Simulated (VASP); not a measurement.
# In30SiO48 (a cell with a defect) in VASP: further runs

The runs below take In30SiO48 (a cell with a defect) through single point, with PBE.

Everything below comes from runs of VASP 6.6.1. Logs are shortened: lines on timing, memory, paths and dates and some standing lists are left out, and cuts for length are marked.

**1. The cell of the first run**

The cell holds a defect, 79 atoms: a = 10.289 Å, b = 10.289 Å, c = 10.289 Å, α = 90.00°, β = 90.00°, γ = 90.00°.

**2. Single point, PBE**

INCAR

```
PREC = Accurate
ENCUT = 520
EDIFF = 1E-6
ISMEAR = -1
SIGMA = 0.01
LREAL = Auto
LASPH = True
NELM = 120
ALGO = Normal
ISIF = 2
LWAVE = False
LCHARG = False
GGA = PE
NELECT = 684.0
NBANDS = 386
GGA_COMPAT = False
```

KPOINTS

```
Automatic mesh
0
Gamma
  1 1 1
```

POSCAR

```
In30SiO48
1.0
   10.2885650289      0.0000000000      0.0000000000
    0.0000000000     10.2885650289      0.0000000000
    0.0000000000      0.0000000000     10.2885650289
In Si O
30 1 48
Direct
    0.0118952628      0.7488071631      0.5295429603
    0.5010254672      0.2483141381      0.0350810485
    0.0016055985      0.2546039583      0.4647781981
    0.4962335831      0.7456871874      0.9661753886
    0.7507074006      0.2509563975      0.7495003448
    0.2522323227      0.2500019742      0.7483830686
    0.7491386006      0.7478749701      0.2523542240
    0.0505743631      0.5098532001      0.2641857016
    0.5343973826     -0.0041277196      0.7496610915
    0.4581505392     -0.0065102958      0.2457414909
    0.9674948628      0.5025833654      0.7476414652
    0.0069785401      0.7461720240      0.0410440395
    0.4972303279      0.2485355758      0.5353271260
    0.0021740993      0.2531569144      0.9658570450
    0.4831551704      0.7461216063      0.4588983337
    0.2466204123      0.0315229721      0.4965807503
    0.7522308722      0.5349963916     -0.0004407905
    0.0351522576     -0.0004457147      0.7508846471
    0.5261839386      0.5052587673      0.2477192866
    0.2518784611      0.7453517404      0.7444996145
    0.7500932693      0.2519266205      0.2509141194
    0.2477255950      0.2514290455      0.2531114352
    0.7496132606      0.7482172681      0.7471982879
    0.4616785142      0.5007430767      0.7397716153
    0.9680287356     -0.0054920060      0.2536621124
    0.2535725023      0.4670478618      0.0024909072
    0.7480024864      0.9644996161      0.5014491593
    0.2478828016      0.9604143410      0.0027364811
    0.7469980672      0.4654441598      0.4989262315
    0.7521248172      0.0338744290      0.0003842896
    0.2487189217      0.7480696458      0.2520384348
    0.3887071088      0.1458140646      0.3826949636
    0.8893296471      0.6560678909      0.8869648052
    0.1509618136      0.3773633940      0.3860080654
    0.6557578798      0.8811216172      0.8916520652
    0.3435596534      0.6143255558      0.8884777679
    0.8440887222      0.1159342481      0.3893424153
    0.1092665612      0.1540991811      0.6164514994
    0.6160980327      0.6571978829      0.1148196591
    0.3426077927      0.1143153511      0.1108840953
    0.8424102959      0.6179269418      0.6049602046
    0.4047243175      0.6679001293      0.6266696491
    0.8923590920      0.1549553927      0.1184495850
    0.1151259546      0.1069974964      0.3434959587
    0.6161857116      0.6085791055      0.8451451916
    0.3753969269      0.6447110610      0.3025795769
    0.8836285642      0.1111590733      0.8462535066
    0.3833933623      0.8876746652      0.8510382154
    0.8799344570      0.3954430898      0.3457143751
    0.3728036612      0.8308064517      0.1229146653
    0.8912137827      0.3451091300      0.6181843113
    0.1185745502      0.3908148893      0.8448784351
    0.6074250058      0.8867289102      0.3444205775
    0.1304415028      0.8740308329      0.1710950423
    0.6221971149      0.3911176906      0.6546839793
    0.1233007192      0.6914875289      0.3562708264
    0.6114955197      0.1533765053      0.8825085988
    0.1094785987      0.8456582640      0.8886148799
    0.6051508291      0.3441700157      0.3806802141
    0.3174854478      0.8726795212      0.3666391712
    0.8463342350      0.3833443410      0.8896527164
    0.3527642248      0.3716474699      0.6167157169
    0.8506568268      0.8828851344      0.1131888874
    0.1804359843      0.6318495523      0.1257720054
    0.6547216521      0.1186121972      0.6105994858
    0.1057003444      0.6249008046      0.6645542271
    0.6163758502      0.1074965260      0.1547554238
    0.3904960500      0.3440224865      0.8883747966
    0.8844117082      0.8420067628      0.3859619391
    0.1583069337      0.8859246614      0.6126795689
    0.6547354393      0.3844891662      0.1104162547
    0.1558147831      0.1167985090      0.8910670057
    0.6437182132      0.6150674157      0.3878079524
    0.3811241487      0.0983541094      0.6532671021
    0.8924786521      0.6097858272      0.1595661547
    0.3839992735      0.3854540484      0.1585189732
    0.8851875133      0.8894740941      0.6548239130
    0.1116167275      0.3546788874      0.1146226851
    0.6113941913      0.8467046005      0.6137014315
```

Potentials or basis: VASP PAW PBE potentials, release 64 (In_d, Si, O).

On the command line:

```console
$ cat potpaw_PBE.64/In_d/POTCAR potpaw_PBE.64/Si/POTCAR potpaw_PBE.64/O/POTCAR > POTCAR
$ mpirun -np 1 vasp_gam > vasp.out
```

OUTCAR:

```text
PREC = Accurate
   ENCUT = 520
   EDIFF = 1E-6
   ISMEAR = -1
   LREAL = Auto
   LASPH = True
   NELM = 120
   ISIF = 2
   GGA = PE
   NELECT = 684.0

 ion  position               nearest neighbor table
   1  0.012  0.749  0.530-  66 2.12  69 2.20  56 2.20  70 2.23  77 2.34  41 2.34  20 3.31  11 3.41
                            18 3.45  23 3.51  27 3.52   8 3.70  16 3.80  25 3.83   7 3.93  29 4.00
   2  0.501  0.248  0.035-  68 2.13  57 2.17  67 2.24  76 2.25  71 2.25  40 2.27  21 3.39  26 3.41
                            30 3.42  10 3.43  22 3.44  19 3.44   5 3.90   6 3.91   9 3.94  17 3.94
   3  0.002  0.255  0.465-  34 2.15  51 2.16  38 2.18  49 2.27  44 2.29  37 2.29  22 3.34   8 3.38
                            21 3.40  29 3.42  16 3.42  25 3.46  11 3.89   6 3.89   5 3.90  18 3.96
   4  0.496  0.746  0.966-  39 2.17  48 2.21  36 2.22  50 2.23  45 2.25  35 2.29  20 3.39  28 3.40
                             9 3.43  17 3.43  23 3.45  24 3.45  26 3.82  19 3.82  10 3.86   7 3.93
   5  0.751  0.251  0.750-  55 2.19  51 2.20  65 2.21  61 2.21  47 2.22  57 2.22  29 3.39  14 3.41
                            30 3.41  13 3.41  11 3.42   9 3.44  17 3.89  27 3.90   2 3.90   3 3.90
   6  0.252  0.250  0.748-  62 2.11  52 2.23  38 2.23  72 2.24  68 2.24  74 2.27  13 3.34  24 3.36
                            14 3.41  18 3.41  16 3.43  26 3.44   3 3.89   2 3.91   9 3.91  11 3.92
   7  0.749  0.748  0.252-  39 2.18  69 2.18  73 2.23  53 2.25  63 2.25  75 2.26  19 3.39  25 3.39
                            27 3.40  17 3.40  12 3.43  15 3.46  29 3.86  10 3.92  30 3.92   4 3.93
   8  0.051  0.510  0.264-  34 2.12  75 2.20  56 2.22  49 2.27  78 2.30  64 2.32  31 3.19  22 3.35
                            12 3.37   3 3.38  26 3.44   1 3.70   7 3.95  29 3.97
   9  0.534  0.996  0.750-  74 2.14  48 2.18  79 2.22  35 2.26  57 2.26  65 2.27  23 3.38  27 3.38
                             4 3.43  13 3.43  30 3.44   5 3.44  20 3.89   6 3.91   2 3.94  28 3.95
  10  0.458  0.993  0.246-  53 2.14  40 2.21  67 2.21  32 2.23  50 2.27  60 2.28  31 3.32  28 3.32
                            15 3.37  16 3.40  22 3.43   2 3.43   4 3.86   7 3.92  30 3.96  27 3.99
  11  0.967  0.503  0.748-  66 2.08  52 2.18  51 2.24  61 2.28  33 2.28  41 2.28  23 3.38   1 3.41
                             5 3.42  17 3.43  14 3.43  29 3.44  20 3.85   3 3.89   6 3.92  12 3.94
  12  0.007  0.746  0.041-  58 2.15  33 2.20  75 2.20  63 2.26  54 2.27  64 2.31  31 3.30  28 3.34
                             8 3.37  25 3.39   7 3.43  17 3.43  26 3.85  11 3.94  20 3.96  18 3.97
  13  0.497  0.249  0.535-  62 2.12  59 2.18  32 2.20  65 2.24  74 2.30  55 2.31   6 3.34  24 3.36
                             5 3.41  29 3.42   9 3.43  16 3.43  22 3.88  27 3.91  21 3.92  19 3.98
  14  0.002  0.253  0.966-  78 2.17  43 2.18  61 2.23  52 2.23  72 2.25  47 2.27   6 3.41   5 3.41
                            26 3.42  11 3.43  18 3.44  30 3.44  22 3.89  17 3.89  21 3.92  28 3.95
  15  0.483  0.746  0.459-  42 2.07  46 2.21  73 2.25  53 2.26  79 2.31  60 2.35  31 3.22  19 3.33
                            10 3.37   7 3.46  27 3.56  20 3.78  16 3.83  24 3.84   9 3.98  29 3.98
  16  0.247  0.032  0.497-  70 2.12  32 2.21  44 2.22  74 2.23  60 2.23  38 2.26  22 3.38  10 3.40
                            18 3.42   3 3.42   6 3.43  13 3.43   1 3.80  25 3.82  15 3.83  20 3.90
  17  0.752  0.535  1.000-  61 2.16  71 2.17  33 2.21  39 2.22  45 2.25  75 2.32  23 3.40   7 3.40
[... 63 lines left out ...]
  66  0.106  0.625  0.665-  11 2.08  20 2.12   1 2.12
  67  0.616  0.107  0.155-  10 2.21   2 2.24  30 2.25  21 2.25
[... 302 lines left out ...]
   LORBIT       =      0    0 simple, 1 ext, 2 COOP (PROOUT), +10 PAW based schemes
   GGA     = PE    functional components
   LHFCALC =     F    Hartree Fock is set to
   AEXX    =    0.0000 exact exchange contribution
   IVDW    =     0    specifies the selected vdW correction
   LEPSILON=     F    determine dielectric tensor
   LRPA    =     F    only Hartree local field effects (RPA)
 non-spin polarized calculation
  energy-cutoff  :      520.00
  volume of cell :     1089.09
 maximum number of plane-waves:     14640
 NGX is ok and might be reduce to    80
   NGX = 39   NGY = 39   NGZ = 39

 number of electron     684.0000076 magnetization

 Free energy of the ion-electron system (eV)
  ---------------------------------------------------
  ext. energy  EPLUGINS =         0.00000000
  ---------------------------------------------------
  free energy    TOTEN  =      -430.71482443 eV

  energy without entropy =     -430.71482443  energy(sigma->0) =     -430.71482443

 E-fermi :   5.3225     XC(G=0): -10.6141

 val. band max:        5.0438154612   @ k =   0.0000   0.0000   0.0000
 cond. band min:       5.5823054848   @ k =   0.0000   0.0000   0.0000
 fundamental gap:      0.5384900236
 Fermi energy:         5.3225240080

 k-point     1 :       0.0000    0.0000    0.0000
  band No.  band energies     occupation
      1     -13.2320      2.00000
      2     -12.8092      2.00000
      3     -12.5739      2.00000
      4     -12.5328      2.00000
      5     -12.5018      2.00000
      6     -12.4655      2.00000
[... 346 lines left out ...]
    353       9.6502      0.00000
    354       9.7190      0.00000
 [bands above 354 left out]

------------------------ aborting loop because EDIFF is reached ----------------------------------------

  FORCE on cell =-STRESS in cart. coord.  units (eV):
  Direction    XX          YY          ZZ          XY          YZ          ZX
  --------------------------------------------------------------------------------------
  -------------------------------------------------------------------------------------
  Total        5.9795278     12.5691017     12.2755638     -1.1791485     -0.9422250     -1.7533591
  in kB        8.7965637     18.4905744     18.0587468     -1.7346613     -1.3861198     -2.5793902
  external PRESSURE =      15.1152949 kB  Pullay stress =       0.0000000 kB

 VOLUME and BASIS-vectors are now :
 -----------------------------------------------------------------------------
  energy-cutoff  :      520.00
  volume of cell :     1089.09
      direct lattice vectors                 reciprocal lattice vectors
    10.288565029  0.000000000  0.000000000     0.097195284  0.000000000  0.000000000
     0.000000000 10.288565029  0.000000000     0.000000000  0.097195284  0.000000000
     0.000000000  0.000000000 10.288565029     0.000000000  0.000000000  0.097195284

 POSITION                                       TOTAL-FORCE (eV/Angst)
 -----------------------------------------------------------------------------------
      0.12239      7.70415      5.44824        -0.014332     -0.002609     -0.013979
      5.15483      2.55480      0.36093         0.007845      0.002731      0.020528
      0.01652      2.61951      4.78190        -0.000827     -0.011475      0.005176
      5.10553      7.67205      9.94056         0.003720      0.006925      0.009140
      7.72370      2.58198      7.71128         0.008100     -0.004031     -0.008605
      2.59511      2.57216      7.69979        -0.019061     -0.008682      0.015707
[... 71 lines left out ...]
      1.14838      3.64914      1.17930        -0.012530     -0.001471      0.006901
      6.29037      8.71138      6.31411        -0.017155     -0.014027     -0.008618
 -----------------------------------------------------------------------------------
    total drift:                               -0.032568     -0.027171     -0.082566

  FREE ENERGIE OF THE ION-ELECTRON SYSTEM (eV)
  ---------------------------------------------------
  free  energy   TOTEN  =      -430.7148244341 eV

  energy  without entropy=     -430.7148244341  energy(sigma->0) =     -430.71482443
```

Run time: 14 min. Hardware: 1 thread of AMD EPYC 7R43 (Zen 3), shared host; peak memory 0.97 GiB.

Results:

```yaml
Free_energy: -430.7148 eV
Largest_force: 0.053 eV/Å
```

Forces on the atoms (eV/Å):
```
In  -0.014 -0.003 -0.014
In   0.008  0.003  0.021
In  -0.001 -0.011  0.005
In   0.004  0.007  0.009
In   0.008 -0.004 -0.009
In  -0.019 -0.009  0.016
In  -0.008  0.001 -0.004
In  -0.016  0.010 -0.003
In   0.002 -0.002 -0.004
In  -0.011 -0.001 -0.008
In  -0.003 -0.007 -0.008
In  -0.004 -0.015  0.006
In   0.018 -0.014 -0.001
In  -0.003 -0.002  0.003
In   0.005  0.004  0.010
In   0.000 -0.016 -0.008
In  -0.009  0.008  0.006
In   0.015  0.007 -0.006
In  -0.013  0.002 -0.002
In   0.002  0.016  0.008
In   0.004 -0.008 -0.006
In   0.017 -0.002 -0.018
In  -0.003  0.001  0.008
In   0.009 -0.008  0.004
In   0.013 -0.011  0.023
In  -0.011  0.002  0.002
In   0.006  0.006 -0.003
In  -0.002  0.009 -0.012
In   0.003 -0.004 -0.012
In  -0.002 -0.004  0.000
Si   0.010  0.002 -0.013
O    0.014  0.008 -0.004
O    0.002  0.008 -0.002
O    0.024  0.015  0.032
O    0.004 -0.006  0.011
O   -0.003 -0.001  0.003
O   -0.002  0.008  0.011
O   -0.007  0.004  0.007
O   -0.009  0.006 -0.002
O   -0.011  0.009 -0.003
O    0.003  0.010 -0.011
O    0.003  0.003  0.005
O    0.006  0.000  0.006
O   -0.001 -0.001 -0.009
O   -0.003 -0.009 -0.007
O    0.004 -0.015 -0.011
O    0.002 -0.003  0.002
O   -0.012  0.007 -0.013
O    0.002  0.016 -0.012
O    0.000 -0.014  0.016
O    0.002 -0.002  0.005
O    0.008  0.000  0.003
O    0.013  0.007  0.006
O    0.014  0.012  0.016
O    0.001  0.001  0.010
O   -0.016  0.002  0.016
O   -0.006 -0.001 -0.005
O   -0.002 -0.006 -0.019
O   -0.007 -0.002 -0.006
O   -0.007  0.013  0.007
O    0.000 -0.001  0.002
O   -0.029  0.028 -0.033
O   -0.009 -0.004 -0.012
O    0.003  0.007 -0.013
O   -0.002  0.001 -0.005
O    0.012 -0.016 -0.008
O   -0.002 -0.007  0.010
O    0.008 -0.001 -0.018
O    0.017 -0.006  0.004
O    0.003  0.006  0.000
O    0.002  0.004  0.001
O    0.010  0.000  0.003
O    0.015  0.001  0.012
O   -0.005 -0.001  0.004
O   -0.010 -0.013  0.009
O   -0.002 -0.004  0.003
O   -0.001  0.000  0.000
O   -0.013 -0.001  0.007
O   -0.017 -0.014 -0.009
```

Caveat: the k points lie up to 0.61 Å⁻¹ apart; the cell carries a net charge on a neutralising background, which shifts energy and pressure; the cell is charged against a uniform background, so pressure and absolute levels hang on convention; spin-orbit coupling is left out, which moves the levels of the heavy elements.

**3. Single point, PBE**

INCAR

```
PREC = Accurate
ENCUT = 520
EDIFF = 1E-6
ISMEAR = -1
SIGMA = 0.01
LREAL = Auto
LASPH = T
NELM = 120
ALGO = Normal
ISIF = 2
LWAVE = F
LCHARG = T
GGA = PE
LELF = T
LVHAR = T
NELECT = 684.0
NBANDS = 386
GGA_COMPAT = F
```

KPOINTS is that of step 2.

Edit POSCAR of step 2 so:

```diff
@@ -2,5 +2,5 @@
 1.0
-   10.2885650289      0.0000000000      0.0000000000
-    0.0000000000     10.2885650289      0.0000000000
-    0.0000000000      0.0000000000     10.2885650289
+   10.2885650300      0.0000000000      0.0000000000
+    0.0000000000     10.2885650300      0.0000000000
+    0.0000000000      0.0000000000     10.2885650300
 In Si O
```

Potentials or basis: VASP PAW PBE potentials, release 64 (In_d, Si, O).

On the command line:

```console
$ cat potpaw_PBE.64/In_d/POTCAR potpaw_PBE.64/Si/POTCAR potpaw_PBE.64/O/POTCAR > POTCAR
$ mpirun -np 1 vasp_gam > vasp.out
```

Run time: 19 min. Hardware: 1 thread of AMD EPYC 7R43 (Zen 3), shared host; peak memory 0.97 GiB.

The run converged. Its results:

```
Free energy   : -430.7148 eV
Largest force : 0.053 eV/Å
```

Forces in eV/Å, atoms in the order of the input:
```
In  -0.014 -0.003 -0.014
In   0.008  0.003  0.021
In  -0.001 -0.011  0.005
In   0.004  0.007  0.009
In   0.008 -0.004 -0.009
In  -0.019 -0.009  0.016
In  -0.008  0.001 -0.004
In  -0.016  0.010 -0.003
In   0.002 -0.002 -0.004
In  -0.011 -0.001 -0.008
In  -0.003 -0.007 -0.008
In  -0.004 -0.015  0.006
In   0.018 -0.014 -0.001
In  -0.003 -0.002  0.003
In   0.005  0.004  0.010
In   0.000 -0.016 -0.008
In  -0.009  0.008  0.006
In   0.015  0.007 -0.006
In  -0.013  0.002 -0.002
In   0.002  0.016  0.008
In   0.004 -0.008 -0.006
In   0.017 -0.002 -0.018
In  -0.003  0.001  0.008
In   0.009 -0.008  0.004
In   0.013 -0.011  0.023
In  -0.011  0.002  0.002
In   0.006  0.006 -0.003
In  -0.002  0.009 -0.012
In   0.003 -0.004 -0.012
In  -0.002 -0.004  0.000
Si   0.010  0.002 -0.013
O    0.014  0.008 -0.004
O    0.002  0.008 -0.002
O    0.024  0.015  0.032
O    0.004 -0.006  0.011
O   -0.003 -0.001  0.003
O   -0.002  0.008  0.011
O   -0.007  0.004  0.007
O   -0.009  0.006 -0.002
O   -0.011  0.009 -0.003
O    0.003  0.010 -0.011
O    0.003  0.003  0.005
O    0.006  0.000  0.006
O   -0.001 -0.001 -0.009
O   -0.003 -0.009 -0.007
O    0.004 -0.015 -0.011
O    0.002 -0.003  0.002
O   -0.012  0.007 -0.013
O    0.002  0.016 -0.012
O    0.000 -0.014  0.016
O    0.002 -0.002  0.005
O    0.008  0.000  0.003
O    0.013  0.007  0.006
O    0.014  0.012  0.016
O    0.001  0.001  0.010
O   -0.016  0.002  0.016
O   -0.006 -0.001 -0.005
O   -0.002 -0.006 -0.019
O   -0.007 -0.002 -0.006
O   -0.007  0.013  0.007
O    0.000 -0.001  0.002
O   -0.029  0.028 -0.033
O   -0.009 -0.004 -0.012
O    0.003  0.007 -0.013
O   -0.002  0.001 -0.005
O    0.012 -0.016 -0.008
O   -0.002 -0.007  0.010
O    0.008 -0.001 -0.018
O    0.017 -0.006  0.004
O    0.003  0.006  0.000
O    0.002  0.004  0.001
O    0.010  0.000  0.003
O    0.015  0.001  0.012
O   -0.005 -0.001  0.004
O   -0.010 -0.013  0.009
O   -0.002 -0.004  0.003
O   -0.001  0.000  0.000
O   -0.013 -0.001  0.007
O   -0.017 -0.014 -0.009
```

Levels at points of the mesh, in eV from the Fermi level:
| k point | band 340 | band 341 | band 342 | band 343 | band 344 | band 345 |
| --- | --- | --- | --- | --- | --- | --- |
| (0.00, 0.00, 0.00) | -0.39 | -0.29 | -0.28 | 0.26 | 3.02 | 3.06 |

Caveat: the k points lie up to 0.61 Å⁻¹ apart; the cell carries a net charge on a neutralising background, which shifts energy and pressure; the cell is charged against a uniform background, so pressure and absolute levels hang on convention; spin-orbit coupling is left out, which moves the levels of the heavy elements.
